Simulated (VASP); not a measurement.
# AlMo (an interface model) in VASP: further runs

One crystal, AlMo (an interface model), is run at these levels: PBEsol; tasks: single point.

All numbers are computed with VASP 6.6.1; they aren't measurements. Logs are shortened: lines on timing, memory, paths and dates and some standing lists are left out, and cuts for length are marked.

### Step 1. The crystal as given

The cell holds a interface, 10 atoms: a = 2.801 Å, b = 2.801 Å, c = 28.047 Å, α = 60.06°, β = 60.06°, γ = 90.00°.

### Step 2. Single point, PBEsol

Contents of INCAR:

```
SYSTEM = AlMo
ALGO = Fast
EDIFF = 1E-7
ENCUT = 520
GGA = PS
ISIF = 2
ISMEAR = 0
LASPH = .TRUE.
LCHARG = .FALSE.
LREAL = .FALSE.
LWAVE = .FALSE.
NBANDS = 54
NELM = 100
PREC = Accurate
SIGMA = 0.1
```

Contents of KPOINTS:

```
k-points
0
G
  12 12 2
  0 0 0
```

Contents of POSCAR:

```
AlMo
1.0
    2.8007013598     -0.0000035669     -0.0044698666
   -0.0000035669      2.8007013598     -0.0044698666
   14.0309614783     14.0309614783     19.8213368406
Mo Al
5 5
Direct
    0.3765943392      0.3765943392      0.0241274222
    0.3665881627      0.3665881627      0.1259751415
    0.3841914519      0.3841914519      0.2222173589
    0.4017947410      0.4017947410      0.3184595763
    0.3917885645      0.3917885645      0.4203072956
    0.4117123841      0.4117123841      0.5163319459
    0.3928134009      0.3928134009      0.6204157154
    0.3841914519      0.3841914519      0.7222173589
    0.3755695029      0.3755695029      0.8240190024
    0.3566705196      0.3566705196      0.9281027719
```

Potentials or basis: VASP PAW PBE potentials, release 64 (Mo_sv, Al).

The run is started by

```bash
$ cat potpaw_PBE.64/Mo_sv/POTCAR potpaw_PBE.64/Al/POTCAR > POTCAR
$ mpirun -np 1 vasp_std > vasp.out
```

OUTCAR:

```text
SYSTEM = AlMo
   EDIFF = 1E-7
   ENCUT = 520
   GGA = PS
   ISIF = 2
   ISMEAR = 0
   LASPH = .TRUE.
   LREAL = .FALSE.
   NELM = 100
   PREC = Accurate

 ion  position               nearest neighbor table
   1  0.377  0.377  0.024-  10 2.75  10 2.75  10 2.75  10 2.75   2 2.83   2 2.83   2 2.83   2 2.83

   2  0.367  0.367  0.126-   3 2.75   3 2.75   3 2.75   3 2.76   1 2.83   1 2.83   1 2.83   1 2.83

   3  0.384  0.384  0.222-   4 2.75   2 2.75   2 2.75   2 2.75   4 2.75   4 2.75   2 2.76   4 2.76
[... 11 lines left out ...]
   9  0.376  0.376  0.824-   8 2.83   8 2.83   8 2.83   8 2.83  10 2.86  10 2.86  10 2.86  10 2.87

  10  0.357  0.357  0.928-   1 2.75   1 2.75   1 2.75   1 2.75   9 2.86   9 2.86   9 2.86   9 2.87

  LATTYP: Found a base centered monoclinic cell.
 ALAT       =     3.9607948916
 B/A-ratio  =     1.0000000000
 C/A-ratio  =     5.0156784287
 COS(beta)  =    -0.0003013599

  Lattice vectors:

 A1 = (   2.8007013598,  -0.0000035669,  -0.0044698666)
 A2 = (  -0.0000035669,   2.8007013598,  -0.0044698666)
 A3 = (   0.0274725138,   0.0274725138,  19.8660355066)

Analysis of symmetry for initial positions (statically):
=====================================================================
 Subroutine PRICEL returns:
 Original cell was already a primitive cell.

 Routine SETGRP: Setting up the symmetry group for a
 base centered monoclinic supercell.

 Subroutine GETGRP returns: Found  4 space group operations
 (whereof  2 operations were pure point group operations)
 out of a pool of  4 trial point group operations.

The static configuration has the point symmetry C_1h.
 The point group associated with its full space group is C_2h.

Analysis of symmetry for dynamics (positions and initial velocities):
=====================================================================
 Subroutine PRICEL returns:
 Original cell was already a primitive cell.

 Routine SETGRP: Setting up the symmetry group for a
 base centered monoclinic supercell.

 Subroutine GETGRP returns: Found  4 space group operations
 (whereof  2 operations were pure point group operations)
 out of a pool of  4 trial point group operations.

The dynamic configuration has the point symmetry C_1h.
 The point group associated with its full space group is C_2h.

 Subroutine INISYM returns: Found  4 space group operations
 (whereof  2 operations are pure point group operations),
 and found     1 'primitive' translations

[... 121 lines left out ...]
   NELECT =      85.0000    total number of electrons
   NUPDOWN=      -1.0000    fix difference up-down
   EMIN   =  10.00;   EMAX   =-10.00  energy-range for DOS
   EFERMI =   0.00;   METHOD = LEGACY
   ISMEAR =     0;   SIGMA  =   0.10  broadening in eV -4-tet -1-fermi 0-gaus
   EFERMI_NEDOS =   21; number of points for ismear=-14 and -15
   IALGO  =     68    algorithm
   IMIX   =      4    mixing-type and parameters
     AMIX     =   0.40;   BMIX     =  1.00
     AMIX_MAG =   1.60;   BMIX_MAG =  1.00
  volume/ion in A,a.u.               =      15.58       105.16
  Fermi-wavevector in a.u.,A,eV,Ry     =   1.337618  2.527732 24.343856  1.789223
  Thomas-Fermi vector in A             =   2.466153
   LORBIT       =      0    0 simple, 1 ext, 2 COOP (PROOUT), +10 PAW based schemes
   GGA     = PS    functional components
   LHFCALC =     F    Hartree Fock is set to
   AEXX    =    0.0000 exact exchange contribution
   IVDW    =     0    specifies the selected vdW correction
   LEPSILON=     F    determine dielectric tensor
   LRPA    =     F    only Hartree local field effects (RPA)
 non-spin polarized calculation
 RMM-DIIS sequential band-by-band and
 Gauss-broadening in eV      SIGMA  =   0.10
  energy-cutoff  :      520.00
  volume of cell :      155.83
 maximum number of plane-waves:      4256
 NGX is ok and might be reduce to    24
   NGX = 11   NGY = 11   NGZ =103

 number of electron      85.0000002 magnetization

 Free energy of the ion-electron system (eV)
  ---------------------------------------------------
  ext. energy  EPLUGINS =         0.00000000
  ---------------------------------------------------
  free energy    TOTEN  =       -77.76500701 eV

  energy without entropy =      -77.72133917  energy(sigma->0) =      -77.74317309

 E-fermi :  10.2783     XC(G=0): -11.9917

 val. band max:       10.2649103682   @ k =   0.0833   0.0833  -0.0000
 cond. band min:      10.2893887617   @ k =  -0.1667   0.1667   0.5000
 fundamental gap:      0.0244783935
 Fermi energy:        10.2782793278

 k-point     1 :       0.0000    0.0000    0.0000
  band No.  band energies     occupation
      1     -50.3835      2.00000
      2     -50.3760      2.00000
      3     -50.2205      2.00000
      4     -50.1281      2.00000
      5     -49.9217      2.00000
      6     -24.9266      2.00000
[... 1357 lines left out ...]
     53      13.8325      0.00000
     54      13.9863      0.00000

 [... further k-points ...]

------------------------ aborting loop because EDIFF is reached ----------------------------------------

  FORCE on cell =-STRESS in cart. coord.  units (eV):
  Direction    XX          YY          ZZ          XY          YZ          ZX
  --------------------------------------------------------------------------------------
  -------------------------------------------------------------------------------------
  Total        1.4995009      1.4995009      0.2319637      0.0469856     -0.0420806     -0.0420807
  in kB       15.4173801     15.4173801      2.3849751      0.4830910     -0.4326594     -0.4326598
  external PRESSURE =      11.0732451 kB  Pullay stress =       0.0000000 kB

 VOLUME and BASIS-vectors are now :
 -----------------------------------------------------------------------------
  energy-cutoff  :      520.00
  volume of cell :      155.83
      direct lattice vectors                 reciprocal lattice vectors
     2.800701360 -0.000003567 -0.004469867     0.356650948 -0.000402018 -0.252178501
    -0.000003567  2.800701360 -0.004469867    -0.000402018  0.356650948 -0.252178501
    14.030961478 14.030961478 19.821336841     0.000080337  0.000080337  0.050336947

 POSITION                                       TOTAL-FORCE (eV/Angst)
 -----------------------------------------------------------------------------------
      1.39326      1.39326      0.47487         0.002690      0.002690     -0.009422
      2.79426      2.79426      2.49372        -0.000693     -0.000693     -0.009920
      4.19393      4.19393      4.40121         0.000000      0.000000      0.000000
      5.59360      5.59360      6.30870         0.000693      0.000693      0.009920
      6.99460      6.99460      8.32755        -0.002690     -0.002690      0.009422
      8.39772      8.39772     10.23071         0.000388      0.000388      0.010341
      9.80518      9.80518     12.29396        -0.000412     -0.000412     -0.002866
     11.20941     11.20941     14.31188         0.000000      0.000000      0.000000
     12.61364     12.61364     16.32980         0.000412      0.000412      0.002866
     14.02110     14.02110     18.39305        -0.000388     -0.000388     -0.010341
 -----------------------------------------------------------------------------------
    total drift:                                0.000003      0.000003      0.000025

  FREE ENERGIE OF THE ION-ELECTRON SYSTEM (eV)
  ---------------------------------------------------
  free  energy   TOTEN  =       -77.7650070088 eV

  energy  without entropy=      -77.7213391666  energy(sigma->0) =      -77.74317309
```

OSZICAR:

```text
N       E                     dE             d eps       ncg     rms          rms(c)
DAV:   1     0.861439858056E+03    0.86144E+03   -0.48564E+04  9904   0.151E+03
DAV:   2    -0.456417849846E+02   -0.90708E+03   -0.88029E+03 10480   0.444E+02
DAV:   3    -0.807527469213E+02   -0.35111E+02   -0.33696E+02 12064   0.790E+01
DAV:   4    -0.815873349331E+02   -0.83459E+00   -0.82466E+00 11226   0.104E+01
[... 13 lines left out ...]
RMM:  18    -0.777650078440E+02   -0.51064E-06   -0.34215E-05 12059   0.202E-02    0.811E-03
RMM:  19    -0.777650074231E+02    0.42091E-06   -0.13346E-05 13164   0.110E-02    0.764E-03
RMM:  20    -0.777650073491E+02    0.74033E-07   -0.23608E-06 11505   0.465E-03    0.597E-03
RMM:  21    -0.777650070233E+02    0.32577E-06   -0.87985E-07  9625   0.335E-03    0.119E-03
RMM:  22    -0.777650070088E+02    0.14450E-07   -0.21933E-07  7963   0.142E-03
   1 F= -.77765007E+02 E0= -.77743173E+02  d E =-.436678E-01
```

stdout:

```text
POSCAR found type information on POSCAR MoAl
 POSCAR found :  2 types and      10 ions
 scaLAPACK will be used
 -----------------------------------------------------------------------------
|                                                                             |
|                                                                             |
|     You enforced a specific xc type in the INCAR file but a different       |
|     I HOPE YOU KNOW WHAT YOU ARE DOING!                                     |
|                                                                             |
 -----------------------------------------------------------------------------

 LDA part: xc-table for (Slater+PW92), standard interpolation
 POSCAR, INCAR and KPOINTS ok, starting setup
 FFT: planning ... GRIDC
 FFT: planning ... GRID_SOFT
 FFT: planning ... GRID
 WAVECAR not read
 entering main loop
```

It took 19 min on 1 thread of AMD EPYC 9R45 (Zen 5), shared host; peak memory 0.66 GiB.

Results:

```yaml
Free_energy: -77.7650 eV
Pressure: 1.1 GPa
Largest_force: 0.010 eV/Å
Band_gap_on_the_k_mesh: none (metal or under the smearing width)
```

Forces in eV/Å, atoms in the order of the input:
```
Mo   0.003  0.003 -0.009
Mo  -0.001 -0.001 -0.010
Mo   0.000  0.000  0.000
Mo   0.001  0.001  0.010
Mo  -0.003 -0.003  0.009
Al   0.000  0.000  0.010
Al   0.000  0.000 -0.003
Al   0.000  0.000  0.000
Al   0.000  0.000  0.003
Al   0.000  0.000 -0.010
```

Caveat: the PAW data sets were made with another functional, which shifts forces and pressure a little.

(Part 1 of 2 ends here.)
